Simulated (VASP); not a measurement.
# In16NO23 (a cell with a defect) in VASP: a series of runs

In16NO23 (a cell with a defect) is run at these levels: PBE; tasks: single point.

Everything below comes from runs of VASP 6.6.1. Logs are shortened: lines on timing, memory, paths and dates and some standing lists are left out, and cuts for length are marked.

### Step 1. The cell of the first run

The cell holds a defect, 40 atoms: a = 8.910 Å, b = 8.910 Å, c = 8.910 Å, α = 109.47°, β = 109.47°, γ = 109.47°.

### Step 2. Single point, PBE

The input, INCAR:

```
SYSTEM = In16NO23
ALGO = Normal ; EDIFF = 1E-6
ENCUT = 520 ; GGA = PE
GGA_COMPAT = .False. ; ISIF = 2
ISMEAR = 0 ; LASPH = .True.
LCHARG = .False. ; LREAL = Auto
LWAVE = .False. ; NBANDS = 202
NELECT = 352.0 ; NELM = 120
PREC = Accurate ; SIGMA = 0.01
```

The input, KPOINTS:

```
Automatic mesh
0
Gamma
  1 1 1
  0.25 0.25 0.25
```

The input, POSCAR:

```
In16NO23
1.0
   -5.1442825100      5.1442825100      5.1442825100
    5.1442825100     -5.1442825100      5.1442825100
    5.1442825100      5.1442825100     -5.1442825100
In N O
16 1 23
Direct
    0.2839120500      0.5339120500      0.7500000000
    0.7160879500      0.4660879500      0.2500000000
    0.0000000000      0.5000000000      0.0000000000
    0.0000000000      0.0000000000      0.5000000000
    0.7500000000      0.2839120500      0.5339120500
    0.2500000000      0.7160879500      0.4660879500
    0.7839120500      0.0339120500      0.7500000000
    0.2160879500      0.9660879500      0.2500000000
    0.5339120500      0.7500000000      0.2839120500
    0.7500000000      0.7839120500      0.0339120500
    0.5000000000      0.0000000000      0.0000000000
    0.5000000000      0.5000000000      0.5000000000
    0.2500000000      0.2160879500      0.9660879500
    0.4660879500      0.2500000000      0.7160879500
    0.9660879500      0.2500000000      0.2160879500
    0.0339120500      0.7500000000      0.7839120500
    0.5369999000      0.7721351800      0.5442245900
    0.7721351800      0.5442245900      0.5369999000
    0.5072247000      0.2351352800      0.9630001000
    0.7720894200      0.7278648200      0.2648647200
    0.2278648200      0.4557754100      0.4630001000
    0.2720894200      0.0072247000      0.0442245900
    0.4557754100      0.4630001000      0.2278648200
    0.9557754100      0.7279105800      0.9927753000
    0.7351352800      0.2279105800      0.2721351800
    0.9630001000      0.5072247000      0.2351352800
    0.2351352800      0.9630001000      0.5072247000
    0.0442245900      0.2720894200      0.0072247000
    0.0369999000      0.4927753000      0.7648647200
    0.7279105800      0.9927753000      0.9557754100
    0.2721351800      0.7351352800      0.2279105800
    0.9927753000      0.9557754100      0.7279105800
    0.7278648200      0.2648647200      0.7720894200
    0.2648647200      0.7720894200      0.7278648200
    0.2279105800      0.2721351800      0.7351352800
    0.4927753000      0.7648647200      0.0369999000
    0.0072247000      0.0442245900      0.2720894200
    0.7648647200      0.0369999000      0.4927753000
    0.5442245900      0.5369999000      0.7721351800
    0.4630001000      0.2278648200      0.4557754100
```

Potentials or basis: VASP PAW PBE potentials, release 64 (In_d, N, O).

Launch:

```sh
$ cat potpaw_PBE.64/In_d/POTCAR potpaw_PBE.64/N/POTCAR potpaw_PBE.64/O/POTCAR > POTCAR
$ mpirun -np 1 vasp_std > vasp.out
```

OUTCAR:

```text
SYSTEM = In16NO23
   EDIFF = 1E-6
   ENCUT = 520
   GGA = PE
   ISIF = 2
   ISMEAR = 0
   LASPH = .True.
   LREAL = Auto
   NELECT = 352.0
   NELM = 120
   PREC = Accurate

 ion  position               nearest neighbor table
   1  0.284  0.534  0.750-  29 2.16  35 2.16  36 2.24  21 2.24  39 2.25  34 2.25  11 3.40  12 3.40
                             6 3.42  10 3.42  14 3.42  16 3.42   3 3.89   4 3.89  13 3.91  15 3.91
   2  0.716  0.466  0.250-  20 2.16  26 2.16  19 2.24  18 2.24  23 2.25  25 2.25  11 3.40  12 3.40
                             5 3.42  13 3.42   9 3.42  15 3.42   4 3.89   3 3.89   6 3.91  10 3.91
   3  0.000  0.500  0.000-  24 2.21  28 2.21  26 2.21  29 2.21  31 2.21  33 2.21   5 3.40   6 3.40
                             7 3.40   8 3.40  15 3.40  16 3.40   9 3.89  14 3.89   2 3.89  10 3.89
   4  0.000  0.000  0.500-  32 2.21  37 2.21  27 2.21  38 2.21  20 2.21  35 2.21   7 3.40   8 3.40
                             9 3.40  10 3.40  13 3.40  14 3.40   5 3.89   6 3.89  15 3.89  16 3.89
   5  0.750  0.284  0.534-  25 2.16  38 2.16  29 2.24  40 2.24  18 2.25  33 2.25   3 3.40  12 3.40
                            14 3.42  16 3.42   7 3.42   2 3.42   4 3.89  11 3.89   1 3.91  15 3.91
   6  0.250  0.716  0.466-  27 2.16  34 2.16  26 2.24  17 2.24  21 2.25  31 2.25   3 3.40  12 3.40
                             1 3.42  15 3.42   8 3.42   9 3.42  11 3.89   4 3.89  14 3.91  16 3.91
   7  0.784  0.034  0.750-  17 2.16  30 2.16  32 2.24  33 2.24  28 2.25  38 2.25   3 3.40   4 3.40
                             5 3.42  13 3.42   9 3.42  15 3.42  11 3.89  12 3.89  16 3.91  10 3.91
   8  0.216  0.966  0.250-  40 2.16  22 2.16  37 2.24  31 2.24  24 2.25  27 2.25   3 3.40   4 3.40
                             6 3.42  10 3.42  14 3.42  16 3.42  12 3.89  11 3.89  15 3.91  13 3.91
   9  0.534  0.750  0.284-  31 2.16  36 2.16  38 2.24  23 2.24  17 2.25  20 2.25   4 3.40  12 3.40
                            10 3.42   6 3.42   2 3.42   7 3.42   3 3.89  11 3.89   1 3.91  13 3.91
  10  0.750  0.784  0.034-  39 2.16  24 2.16  30 2.24  20 2.24  37 2.25  36 2.25   4 3.40  11 3.40
                             1 3.42  15 3.42   8 3.42   9 3.42   3 3.89  12 3.89   7 3.91  16 3.91
  11  0.500  0.000  0.000-  22 2.21  30 2.21  19 2.21  36 2.21  34 2.21  25 2.21   1 3.40   2 3.40
                            10 3.40  13 3.40  15 3.40  16 3.40   7 3.89  14 3.89   8 3.89   9 3.89
[... 32 lines left out ...]
  39  0.544  0.537  0.772-  10 2.16  12 2.21  14 2.24   1 2.25
  40  0.463  0.228  0.456-   8 2.16  12 2.21   5 2.24  14 2.25

  LATTYP: Found a body centered cubic cell.
 ALAT       =    10.2885650200

  Lattice vectors:

 A1 = (  -5.1442825100,   5.1442825100,   5.1442825100)
 A2 = (   5.1442825100,  -5.1442825100,   5.1442825100)
 A3 = (   5.1442825100,   5.1442825100,  -5.1442825100)

Analysis of symmetry for initial positions (statically):
=====================================================================
 Subroutine PRICEL returns:
 Original cell was already a primitive cell.

 Routine SETGRP: Setting up the symmetry group for a
 body centered cubic supercell.

 Subroutine GETGRP returns: Found  1 space group operations
 (whereof  1 operations were pure point group operations)
 out of a pool of 48 trial point group operations.

The static configuration has the point symmetry C_1 .

Analysis of symmetry for dynamics (positions and initial velocities):
=====================================================================
 Subroutine PRICEL returns:
 Original cell was already a primitive cell.

 Routine SETGRP: Setting up the symmetry group for a
 body centered cubic supercell.

 Subroutine GETGRP returns: Found  1 space group operations
 (whereof  1 operations were pure point group operations)
 out of a pool of 48 trial point group operations.

The dynamic configuration has the point symmetry C_1 .

 Subroutine INISYM returns: Found  1 space group operations
 (whereof  1 operations are pure point group operations),
 and found     1 'primitive' translations

----------------------------------------------------------------------------------------

                                     Primitive cell

  volume of cell :     544.5458

  direct lattice vectors                    reciprocal lattice vectors
    -5.144282510  5.144282510  5.144282510     0.000000000  0.097195284  0.097195284
     5.144282510 -5.144282510  5.144282510     0.097195284  0.000000000  0.097195284
     5.144282510  5.144282510 -5.144282510     0.097195284  0.097195284  0.000000000

  length of vectors
     8.910158676  8.910158676  8.910158676     0.137454889  0.137454889  0.137454889

  position of ions in fractional coordinates (direct lattice)
     0.283912050  0.533912050  0.750000000
     0.716087950  0.466087950  0.250000000
     0.000000000  0.500000000  0.000000000
     0.000000000  0.000000000  0.500000000
     0.750000000  0.283912050  0.533912050
     0.250000000  0.716087950  0.466087950
[... 32 lines left out ...]
     0.544224590  0.536999900  0.772135180
     0.463000100  0.227864820  0.455775410

  ion indices of the primitive-cell ions
   primitive index   ion index
                 1           1
                 2           2
                 3           3
                 4           4
                 5           5
                 6           6
[... 32 lines left out ...]
                39          39
                40          40

----------------------------------------------------------------------------------------

 KPOINTS: Automatic mesh

Automatic generation of k-mesh.
 Grid dimensions read from file:
 generate k-points for:    1    1    1

 Generating k-lattice:

  Cartesian coordinates                     Fractional coordinates (reciprocal lattice)
     0.000000000  0.097195284  0.097195284     1.000000000  0.000000000  0.000000000
     0.097195284  0.000000000  0.097195284     0.000000000  1.000000000  0.000000000
     0.097195284  0.097195284  0.000000000     0.000000000  0.000000000  1.000000000

  Length of vectors
     0.137454889  0.137454889  0.137454889

  Shift w.r.t. Gamma in fractional coordinates (k-lattice)
     0.250000000  0.250000000  0.250000000

 Subroutine IBZKPT returns following result:
 ===========================================

 Found      1 irreducible k-points:

 Following reciprocal coordinates:
            Coordinates               Weight
  0.250000  0.250000  0.250000      2.000000
   k-points           NKPTS =      1   k-points in BZ     NKDIM =      1   number of bands    NBANDS=    202
   number of dos      NEDOS =    301   number of ions     NIONS =     40
   total plane-waves  NPLWV = 343000
   dimension x,y,z NGX =    70 NGY =   70 NGZ =   70
   dimension x,y,z NGXF=   140 NGYF=  140 NGZF=  140
   ions per type =              16   1  23
   NGX,Y,Z   is equivalent  to a cutoff of  13.06, 13.06, 13.06 a.u.
   NGXF,Y,Z  is equivalent  to a cutoff of  26.12, 26.12, 26.12 a.u.
 SYSTEM =  In16NO23
   PREC   = accura    normal or accurate (medium, high low for compatibility)
   ISTART =      0    job   : 0-new  1-cont  2-samecut
   ICHARG =      2    charge: 1-file 2-atom 10-const
   ISPIN  =      1    spin polarized calculation?
   LNONCOLLINEAR =      F non collinear calculations
   LSORBIT =      F    spin-orbit coupling
   LASPH  =      T    aspherical Exc in radial PAW
   ENCUT  =  520.0 eV  38.22 Ry    6.18 a.u.  16.57 16.57 16.57*2*pi/ulx,y,z
   NELM   =    120;   NELMIN=  2; NELMDL= -5     # of ELM steps
   EDIFF  = 0.1E-05   stopping-criterion for ELM
   LREAL  =      T    real-space projection
   EDIFFG = 0.1E-04   stopping-criterion for IOM
   NSW    =      0    number of steps for IOM
   IBRION =     -1    ionic relax: 0-MD 1-quasi-New 2-CG
   NFREE  =      0    steps in history (QN), initial steepest desc. (CG)
   ISIF   =      2    stress and relaxation
   ISYM   =      2    0-nonsym 1-usesym 2-fastsym
   POTIM  = 0.5000    time-step for ionic-motion
   TEBEG  =    0.0;   TEEND  =   0.0 temperature during run
   PSTRESS=    0.0 pullay stress
   NELECT =     352.0000    total number of electrons
   NUPDOWN=      -1.0000    fix difference up-down
   EMIN   =  10.00;   EMAX   =-10.00  energy-range for DOS
   EFERMI =   0.00;   METHOD = LEGACY
   ISMEAR =     0;   SIGMA  =   0.01  broadening in eV -4-tet -1-fermi 0-gaus
   EFERMI_NEDOS =   21; number of points for ismear=-14 and -15
   IALGO  =     38    algorithm
   IMIX   =      4    mixing-type and parameters
     AMIX     =   0.40;   BMIX     =  1.00
     AMIX_MAG =   1.60;   BMIX_MAG =  1.00
  volume/ion in A,a.u.               =      13.61        91.87
  Fermi-wavevector in a.u.,A,eV,Ry     =   1.415503  2.674914 27.261311  2.003650
  Thomas-Fermi vector in A             =   2.536935
   LORBIT       =      0    0 simple, 1 ext, 2 COOP (PROOUT), +10 PAW based schemes
   GGA     = PE    functional components
   LHFCALC =     F    Hartree Fock is set to
   AEXX    =    0.0000 exact exchange contribution
   IVDW    =     0    specifies the selected vdW correction
   LEPSILON=     F    determine dielectric tensor
   LRPA    =     F    only Hartree local field effects (RPA)
 non-spin polarized calculation
 Gauss-broadening in eV      SIGMA  =   0.01
  energy-cutoff  :      520.00
  volume of cell :      544.55
 maximum number of plane-waves:     14672
 NGX is ok and might be reduce to    70
   NGX = 33   NGY = 33   NGZ = 33

 number of electron     351.9999877 magnetization

 Free energy of the ion-electron system (eV)
  ---------------------------------------------------
  ext. energy  EPLUGINS =         0.00000000
  ---------------------------------------------------
  free energy    TOTEN  =      -216.01137811 eV

  energy without entropy =     -216.01137811  energy(sigma->0) =     -216.01137811

 E-fermi :   6.2150     XC(G=0): -10.8061

 val. band max:        6.1070816855   @ k =   0.2500   0.2500   0.2500
 cond. band min:       8.5521718147   @ k =   0.2500   0.2500   0.2500
 fundamental gap:      2.4450901292
 Fermi energy:         6.2149981377

 k-point     1 :       0.2500    0.2500    0.2500
  band No.  band energies     occupation
      1     -12.3123      2.00000
      2     -12.3017      2.00000
      3     -12.2727      2.00000
      4     -12.1342      2.00000
      5     -11.9489      2.00000
      6     -11.9202      2.00000
[... 180 lines left out ...]
    187      10.7833      0.00000
    188      10.8035      0.00000
 [bands above 188 left out]

------------------------ aborting loop because EDIFF is reached ----------------------------------------

  FORCE on cell =-STRESS in cart. coord.  units (eV):
  Direction    XX          YY          ZZ          XY          YZ          ZX
  --------------------------------------------------------------------------------------
  -------------------------------------------------------------------------------------
  Total       15.5438733     15.3948932     15.9472286      0.1019937     -1.1792733     -1.5640265
  in kB       45.7336018     45.2952686     46.9203646      0.3000885     -3.4696895     -4.6017207
  external PRESSURE =      45.9830783 kB  Pullay stress =       0.0000000 kB

 VOLUME and BASIS-vectors are now :
 -----------------------------------------------------------------------------
  energy-cutoff  :      520.00
  volume of cell :      544.55
      direct lattice vectors                 reciprocal lattice vectors
    -5.144282510  5.144282510  5.144282510     0.000000000  0.097195284  0.097195284
     5.144282510 -5.144282510  5.144282510     0.097195284  0.000000000  0.097195284
     5.144282510  5.144282510 -5.144282510     0.097195284  0.097195284  0.000000000

 POSITION                                       TOTAL-FORCE (eV/Angst)
 -----------------------------------------------------------------------------------
      5.14428      2.57214      0.34891        -0.126155     -0.114116      0.202871
      0.00000      2.57214      4.79538         0.181683     -0.065911     -0.069986
      2.57214     -2.57214      2.57214         0.064148      0.107275      0.110272
      2.57214      2.57214     -2.57214         0.101035     -0.090130     -0.127737
      0.34891      5.14428      2.57214        -0.126461      0.112257     -0.045156
      4.79538      0.00000      2.57214        -0.363153      0.878299      0.821044
[... 32 lines left out ...]
      3.93492      4.00925      1.59004         0.068345      0.345850     -0.389196
      1.13504      3.55424      1.20937         0.010009     -0.005528      0.007324
 -----------------------------------------------------------------------------------
    total drift:                                0.005221      0.000194      0.001742

  FREE ENERGIE OF THE ION-ELECTRON SYSTEM (eV)
  ---------------------------------------------------
  free  energy   TOTEN  =      -216.0113781114 eV

  energy  without entropy=     -216.0113781114  energy(sigma->0) =     -216.01137811
```

Run time: 5.3 min. Hardware: 1 thread of Intel Xeon Platinum 8375C at 2.90GHz (Ice Lake), shared host; peak memory 0.71 GiB.

What came out:

```
Free energy   : -216.0114 eV
Largest force : 1.256 eV/Å
```

Forces in eV/Å, atoms in the order of the input:
```
In  -0.126 -0.114  0.203
In   0.182 -0.066 -0.070
In   0.064  0.107  0.110
In   0.101 -0.090 -0.128
In  -0.126  0.112 -0.045
In  -0.363  0.878  0.821
In  -0.586 -0.517 -0.856
In  -0.113  0.184 -0.109
In   0.759  0.595 -0.593
In  -0.026 -0.176  0.036
In  -0.229  0.013  0.089
In   0.797 -0.445  0.774
In   0.109  0.053  0.054
In  -0.056  0.038  0.033
In   0.029  0.093 -0.004
In  -0.057 -0.127  0.032
N   -0.128 -0.118  0.009
O   -0.349  0.335  0.086
O   -0.077  0.022  0.001
O   -0.225  0.008  0.191
O   -0.072 -0.150 -0.899
O    0.013  0.012  0.002
O   -0.943 -0.150 -0.171
O    0.009 -0.090  0.035
O    0.012 -0.118  0.001
O    0.033 -0.083 -0.081
O    0.288 -0.265  0.018
O    0.006 -0.062 -0.027
O    0.012  0.024 -0.006
O    0.590  0.500 -0.216
O   -0.062 -1.078 -0.066
O   -0.084  0.319  0.305
O    0.258 -0.048  0.224
O    0.374  0.042 -0.355
O    0.019  0.038  0.004
O   -0.033 -0.012 -0.015
O   -0.127  0.081  0.005
O    0.053 -0.084  0.989
O    0.068  0.346 -0.389
O    0.010 -0.006  0.007
```

Caveat: the k points lie up to 0.86 Å⁻¹ apart; the cell carries a net charge on a neutralising background, which shifts energy and pressure; the cell is charged against a uniform background, so pressure and absolute levels hang on convention; spin-orbit coupling is left out, which moves the levels of the heavy elements.

(Part 1 of 3 ends here.)
